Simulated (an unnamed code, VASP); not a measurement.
# InCo2N2: VASP beside the unnamed code

INCAR

```
SYSTEM = InCo2N2
ALGO = Fast ; EDIFF = 1E-6
ENCUT = 520 ; GGA = PE
ISIF = 2 ; ISMEAR = 1
LASPH = .TRUE. ; LCHARG = .TRUE.
LELF = .TRUE. ; LREAL = .FALSE.
LVHAR = .TRUE. ; LWAVE = .FALSE.
NBANDS = 28 ; NELM = 100
PREC = Accurate ; SIGMA = 0.008
```

The input KPOINTS:

```
k-points
0
G
  2 2 1
  0 0 0
```

File POSCAR:

```
InCo2N2
1.0
    2.7259591304     -1.5805455775      0.0000000000
    2.7259591304      1.5805455775      0.0000000000
   -1.9522687403      0.0000000000      7.5446777696
In Co N
1 2 2
Direct
    0.8580000000      1.2780000000      1.2450000000
    0.7306610000      1.1506610000      0.8531050000
    0.9853390000      1.4053390000      1.6368950000
    0.6353840000      1.0553840000      1.5899930000
    1.0806160000      1.5006160000      0.9000070000
```

Input for the unnamed code:

```yaml
crystal:
  lattice:
    - [2.7259591304, -1.5805455775, 0.0]
    - [2.7259591304, 1.5805455775, 0.0]
    - [-1.9522687403, 0.0, 7.5446777696]
  atoms:
    - { symbol: In, position: [0.858, 1.278, 1.245] }
    - { symbol: Co, position: [0.730661, 1.150661, 0.853105] }
    - { symbol: Co, position: [0.985339, 1.405339, 1.636895] }
    - { symbol: "N", position: [0.635384, 1.055384, 1.589993] }
    - { symbol: "N", position: [1.080616, 1.500616, 0.900007] }
basis:
  ecutwfc: 420
kpoints:
  mp_grid: { grid: [2, 2, 1] }
hamiltonian:
  xc: pbe
scf:
  occupations: { method: cold, width: 0.008 }
  n_extra_bands: 12
  eigensolver: { mixed_precision: false }
  max_iter: 30
  convergence: { dr2_threshold: "1e-11 eV" }
output:
  forces: true
  stress: true
  eigenvalues: true
```

Alike in both runs: task single point; functional PBE; k mesh 2 × 2 × 1; no spin polarisation.

|  | VASP | unnamed code |
| --- | --- | --- |
| version | VASP 6.6.1 | unnamed code |
| potentials or method | VASP PAW PBE potentials, release 64 (In_d, Co, N) | scalar-relativistic, plane waves, PAW |
| plane-wave cutoff (eV) | 520 | 420 |
| occupations | methfessel-paxton of order 1, width 0.008 eV | cold, width 0.008 eV |
| valence electrons in the cell | 41 | 57 |

```csv
,VASP,unnamed code,unnamed code less VASP
gap on the k mesh at the Fermi level (eV),none,none,-
pressure (GPa),-6.8,-6.6,+0.12
largest component of the traceless stress (GPa),6.70,6.60,-0.096
rms of the force components (eV/Å),0.737,0.759,+0.0228
```

Atom by atom the forces differ by 0.026 eV/Å (rms over components). A gap of «none» marks a metal or a gap that the smearing closes. The two sets of potentials don't hold the same shells in valence.

Caveats: the k mesh is coarse (spacing up to 1.16 Å⁻¹), so the values aren't converged; the run has no spin polarisation; forces of over 1 eV/Å show positions far from the minimum, so gaps and moduli don't describe the material at rest. Spin polarisation is off, so any magnetic state and its effect on volume and gap are missing. With open d or f shells a metallic result of PBE can be an artefact of self-interaction; +U or a hybrid may open a gap.

How long it took:

|  | VASP | unnamed code |
| --- | --- | --- |
| wall time | not given | 4.2 s |
| run on | 1 core | 1 thread |
| processor | Intel Xeon Platinum 8488C (Sapphire Rapids) | not recorded |
| launch command | `mpirun -np 1 vasp_std > vasp.out` | `dft run input.yaml --threads 1 --pin off --max-ram 1331MiB --backend cpu --events-out ev --progress --plain --runs-dir out` |

Each run was timed once on a shared host, so it is rough. A time includes anything else that the run computed. The unnamed code was a development build. These times show the scale of the cost.
